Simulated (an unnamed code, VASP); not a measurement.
# Cross-check of ZrSe3 between VASP and the unnamed code, part 2 of 2

Aim: how closely do two programs agree when they are given the same cell, functional and k mesh? The cell is taken from a series of runs on this material, whose earlier steps may have relaxed, scaled, displaced or heated it; both programs get it as it stands.

VASP 6.6.1 and the unnamed code.

So far: The starting structure; VASP: relaxation of cell and atoms, PBE with D4.

**3. The unnamed code: relaxation of cell and atoms, PBE with D4**

Level of this step: the unnamed code beside VASP: Kohn-Sham DFT, plane waves, PBE with D4 (unnamed code).

The unnamed code runs on its default PAW (the set named soft_2) files.

The same cell, functional, mesh and smearing now go to the unnamed code, which takes its cutoff from its data sets.

Contents of input.yaml:

```yaml
crystal:
  lattice:
    - [5.4109, 0.0, 0.0]
    - [0.0, 3.7488, 0.0]
    - [-1.2294209091, 0.0, 9.3636349901]
  atoms:
    - { symbol: Zr, position: [0.285, 0.25, 0.656] }
    - { symbol: Zr, position: [0.715, 0.75, 0.344] }
    - { symbol: Se, position: [0.762, 0.25, 0.554] }
    - { symbol: Se, position: [0.238, 0.75, 0.446] }
    - { symbol: Se, position: [0.456, 0.25, 0.174] }
    - { symbol: Se, position: [0.544, 0.75, 0.826] }
    - { symbol: Se, position: [0.888, 0.25, 0.169] }
    - { symbol: Se, position: [0.112, 0.75, 0.831] }
kpoints:
  mp_grid: { grid: [4, 6, 4] }
hamiltonian:
  xc: pbe
  dispersion: d4
scf:
  occupations: { method: gaussian, width: 0.02 }
output:
  forces: true
  stress: true
  eigenvalues: true
relax:
  adjacent_minimum: "off"
  f_tol: 0.005
  max_steps: 60
  cell: { stress_tol: 0.03 }
```

Started as:

```
> dft run input.yaml --threads 8 --pin off --max-ram 16384MiB --backend cpu --events-out ev --progress --plain --runs-dir out
```

Numbers of over 12 decimals in the logs are rounded to 6 here.

Log:

```text
Engine: dft, aarch64-unknown-linux-gnu
Pseudopotentials: kind: paw
Pseudopotential: Zr, paw, valence charge 12, recommended cutoff 420 eV (normal), Zr.paw
Pseudopotential: Se, paw, valence charge 16, recommended cutoff 420 eV (normal), Se.paw
Functional definition: PBE
  parameter kappa = 0.804
  parameter beta = 0.066725
  exchange = pbe_x(kappa = kappa, mu = beta*pi^2/3)
  correlation = pbe_c(beta = beta)
Crystal: 8 atoms, lattice volume = 189.936 Å³
Basis set: ecut = 420 eV, 3689 PW (Γ), exchange–correlation on 80×54×128 points (8 copies of the dense FFT grid, shifted against one another)
Bands: 72, of which v1, the nominal top of the filled ones, is band 60 counted from 1 (59 counted from 0)
Symmetry: 4 space group operations
Space group: P21/m (ITA 11), of the structure as read, at distance tolerance 5.7e-5 Å
k-points: 40 of 96
Non-local potential: Zr, projectors of the file, l = 0: 3, l = 1: 2, l = 2: 2, l = 3: 2
Non-local potential: Se, projectors of the file, l = 0: 2, l = 1: 2, l = 2: 3, l = 3: 1
PAW form: soft (Blöchl's): semilocal exchange-correlation on the pseudo side does not see the compensation charge
PAW one-centre angular grid: Zr, 590 points (default); XC on 64 Gauss nodes
PAW one-centre angular grid: Se, 590 points (default); XC on 64 Gauss nodes
Initial density: superposition of atomic densities (neutral atoms: chi_scale 0, normalization atom), corrected by the library's trained network
Initial wavefunctions: pseudopotential atomic-orbital guess
Functional: x = pbe(κ = 0.804, μ = 0.219515), c = pbe(β = 0.066725)
SCF iter   1: F=—  HF=-41193.356885 eV  |F-HF|=—  |Δ(HF+E_count)|=         —  Δρ=3.93e-3  dr2=6.51e-2  ethr=1.77e-3  ⟨swp⟩=6.1  Hψ=10372  notcnv=0  defer=13
preconditioner: auto → Resta (q_TF=auto, 2.527 Å⁻¹)  ε∞=5.3  [insulator: Δε(μ)=0.489 eV  Ē_g=8.578 eV  σ=0.020 eV  W_gap=1.00  n_scr=52 (ndim 8)  ℏωp=17.9 eV  f_vac=0.061  D(μ)=0.00/eV (n_scr^D=0)  ε∞_Penn≈5.3]
SCF iter   2: F=—  HF=-41193.353822 eV  |F-HF|=—  |Δ(HF+E_count)|=   3.06e-3  Δρ=2.06e-3  dr2=6.03e-3  ethr=5.42e-5  ⟨swp⟩=2.0  Hψ=3661  notcnv=0  defer=188
SCF iter   3: F=—  HF=-41193.355991 eV  |F-HF|=—  |Δ(HF+E_count)|=   2.17e-3  Δρ=8.45e-4  dr2=1.06e-3  ethr=5.03e-6  ⟨swp⟩=2.0  Hψ=3704  notcnv=0  defer=188
SCF iter   4: F=—  HF=-41193.356605 eV  |F-HF|=—  |Δ(HF+E_count)|=   6.15e-4  Δρ=1.78e-4  dr2=6.68e-5  ethr=8.87e-7  ⟨swp⟩=2.0  Hψ=3492  notcnv=0  defer=188
SCF iter   5: F=—  HF=-41193.356631 eV  |F-HF|=—  |Δ(HF+E_count)|=   2.61e-5  Δρ=5.18e-5  dr2=5.95e-6  ethr=5.56e-8  ⟨swp⟩=2.0  Hψ=5061  notcnv=0  defer=188
SCF iter   6: F=—  HF=-41193.356633 eV  |F-HF|=—  |Δ(HF+E_count)|=   1.94e-6  Δρ=2.22e-5  dr2=1.12e-6  ethr=4.96e-9  ⟨swp⟩=2.0  Hψ=5024  notcnv=0  defer=188
SCF iter   7: F=—  HF=-41193.356634 eV  |F-HF|=—  |Δ(HF+E_count)|=   8.74e-7  Δρ=6.52e-6  dr2=1.26e-7  ethr=9.33e-10  ⟨swp⟩=2.0  Hψ=4212  notcnv=0  defer=188
SCF iter   8: F=-41193.356634 eV  HF=-41193.356634 eV  |F-HF|=9.99e-9  |Δ(HF+E_count)|=   8.19e-8  Δρ=2.89e-6  dr2=2.72e-8  ethr=8.33e-11  ⟨swp⟩=8.4  Hψ=12047  notcnv=0
SCF 1 converged in 8 iterations: F = -41193.356634 eV  dr2 = 2.72e-8
  greatest PAW one-centre occupation: 1.000 electrons in one spin orbital (limit 2), on the Se atom at site 5 (counted from 0), in its partial waves of l = 2
relax step   1: F+E_penalty+E_count = -41193.35663430 eV  Δ(F+E_penalty+E_count) = +0.000e0 eV  max|allowed force component| = 3.707e-1 eV/Å  Δτ_max = 0.0000 Å  P = +0.808 GPa  Ω = 189.936 Å³  (8 SCF iters, dr2 threshold 1.00e-7 eV, accepted)
[...]
relax step   7: F+E_penalty+E_count = -41193.37718431 eV  Δ(F+E_penalty+E_count) = -3.683e-5 eV  max|allowed force component| = 1.642e-3 eV/Å  Δτ_max = 0.0041 Å  P = -0.005 GPa  Ω = 188.429 Å³  energy of the carried Pulay correction = +1.477e-4 eV  (6 SCF iters, dr2 threshold 7.60e-9 eV, accepted)
[...]
relax step   8: F+E_penalty+E_count = -41193.37704007 eV  Δ(F+E_penalty+E_count) = +1.442e-4 eV  max|allowed force component| = 1.616e-3 eV/Å  Δτ_max = 0.0000 Å  P = -0.005 GPa  Ω = 188.429 Å³  stress off target by 2.01e-2 GPa  SCF on the basis re-selected at this cell (its energy is not comparable with the rows above)  (5 SCF iters)
basis re-selected at this cell: Δ(F+E_penalty+E_count) = +1.442e-4 eV, ΔP = -0.000 GPa vs the last step (what re-selecting the basis moved, of the pressure what is left beyond the Pulay correction that the steps carried, after the strain that the cell walked since its last selection, with what the two solves' SCF thresholds leave and, on support functions, any second-order correction that the steps lacked; it is no measure of the basis error at this ecutwfc). The dense FFT grid was sized anew with the basis: this SCF ran on 40×25×64 points, the steps before it on 40×27×64, so part of this shift can come from that change (see relax.cell in the input reference). [rest of the remark cut]
SCF converged after 5 iterations
Free energy (F): -41193.377040 eV
Harris-Foulkes:  -41193.377040 eV  (|F-HF|=1.46e-10)
Internal energy: -41193.377040 eV  (E = F + TS)
E sigma→0 (E₀):  -41193.377040 eV
Entropy (-TS):   -0.000000 eV (-0.000 meV/atom)
Fermi energy:    9.858941 eV
--- Per-component energies (eV) ---
  E_band       = -2439.338733
  E_kinetic    = 1380.070640
  E_local      = -16139.846503  (includes V_loc(G=0)·N_el)
  E_nonlocal   = -3416.085064
  E_hartree    = 7779.160730
  E_xc         = -952.183645
  E_vxc        = -975.733902  (∫ρ·V_xc dr)
  E_paw        = -17374.995382  (= ΣΔE_a)
  E_vpaw       = 1153.937787  (= ΣTr[D̂ρ^β])
  E_aug_tail   = -0.003530  (compensation charges beyond the density's cutoff)
  E_ewald      = -12466.690362
  E_disp       = -2.803924  (pairwise vdW)
  E_smearing   = -0.000000  (= −TS)
  E_closure    = -0.000000  (closes the sum)
  Σ components = -41193.377040   (vs F -41193.377040, Δ=0.00e0)
--- Forces (eV/Å), atoms counted from 1 ---
  atom   1  Zr     0.00013623    -0.00000000     0.00113198
  atom   2  Zr    -0.00013623     0.00000000    -0.00113198
  atom   3  Se     0.00054494     0.00000000    -0.00161603
  atom   4  Se    -0.00054494    -0.00000000     0.00161603
  atom   5  Se     0.00142127    -0.00000000     0.00012154
  atom   6  Se    -0.00142127     0.00000000    -0.00012154
  atom   7  Se    -0.00135820     0.00000000    -0.00055291
  atom   8  Se     0.00135820    -0.00000000     0.00055291
  max |Σ_I F_I| component: 1.08e-19 eV/Å
--- Stress (GPa, compression-positive) ---
       -0.020130      -0.000000      -0.000650
       -0.000000       0.001031       0.000000
       -0.000650       0.000000       0.003106
  P = ⅓ Tr σ = -0.0053 GPa (-0.053 kbar)
--- Band table (eV; the first three rows and the last of 40) ---
  k-point 0: bands = [... 56 lower, 9.0600, 9.1338, 9.5882, 9.7997, 10.4536, 10.8181, 12.4058, 12.6032, ... 8 higher]
  k-point 1: bands = [... 56 lower, 9.0304, 9.1284, 9.5638, 9.7476, 10.3296, 10.9377, 12.4350, 12.5634, ... 8 higher]
  k-point 2: bands = [... 56 lower, 9.0360, 9.1223, 9.5457, 9.6947, 10.2821, 10.9901, 12.4337, 12.5718, ... 8 higher]
  k-point 39: bands = [... 56 lower, 8.0903, 8.0903, 8.3071, 8.3071, 10.1774, 10.1774, 12.2904, 12.2904, ... 8 higher]
--- Relaxed structure (7 steps of the walk, 6 accepted, 1 SCFs on fresh bases) ---
  F+E_penalty+E_count = -41193.37704007 eV   max|allowed force component| = 1.616e-3 eV/Å   (the final SCF, on the basis selected at the relaxed cell)
  cell:  # Å, volume = 188.4287 Å³
    - [5.413438, -3.1418577275046193e-19, 0.00282993]
    - [-2.1767536359698604e-19, 3.738777, 3.501770687511471e-18]
    - [-1.225100, 8.81799967464016e-18, 9.309244]
  atoms:
    - { symbol: Zr, position: [0.285281, 0.250000, 0.658197] }
    - { symbol: Zr, position: [0.714719, 0.750000, 0.341803] }
    - { symbol: Se, position: [0.763291, 0.250000, 0.556424] }
    - { symbol: Se, position: [0.236709, 0.750000, 0.443576] }
    - { symbol: Se, position: [0.451598, 0.250000, 0.172382] }
    - { symbol: Se, position: [0.548402, 0.750000, 0.827618] }
    - { symbol: Se, position: [0.889012, 0.250000, 0.164502] }
    - { symbol: Se, position: [0.110988, 0.750000, 0.835498] }
```

Wall time 34 s (8 threads of Arm Neoverse V2, shared host); peak memory 1.1 GiB.

In the SCF lines HF is the Harris–Foulkes energy and dr2 the Hartree energy of the density residual, in eV; the loop may stop once dr2 is under the threshold and the program's other checks hold. Hψ counts applications of the Hamiltonian.

**4. Differences**

Known differences besides the potentials themselves: the data sets hold 120 valence electrons in the unnamed code (on its default PAW (the set named soft_2) files) and 60 in VASP; the cutoff is 420 eV in the unnamed code and 500 eV in VASP; the unnamed code adds a Pulay correction to the stress that steers its cell, VASP none. Total energies have different zeros and are not compared.

Both answers:

```tsv
quantity	unnamed code	VASP	difference
volume (Å³)	188.43	188.59	-0.08 %
edge a after relaxation, in the typed setting (Å)	5.413	5.413	+0.00 %
edge b after relaxation, in the typed setting (Å)	3.739	3.741	-0.05 %
edge c after relaxation, in the typed setting (Å)	9.389	9.392	-0.02 %
```

**5. Results**

```
difference in volume (relaxation of cell and atoms, PBE with D4) : -0.084 %
```

What this shows: The difference in volume is -0.084 % (relaxation of cell and atoms, PBE with D4), within the 1.2 % picked in this series as the mark of a large difference, as far as the stopping tolerances let one tell. The data sets hold unlike numbers of valence electrons (120 in the unnamed code and 60 in VASP), so part of the differences may come from the potentials. How closely two codes agree says nothing of how well the functional describes the real material.

[Lines on the potential files, build, host, timing and source positions are cut from VASP's logs without a mark.]

[Logs are printed without paths, hosts, clocks, repeated set-up lines and the standing remarks that a program may print on its own settings, such as how far it seeks lower states.]

[Hosts, paths, dates, database ids (printed as entryN), source tags and the programs' standing remarks are cut or masked in the printed files.]

[VASP runs that did not converge can be left out without a line of their own.]
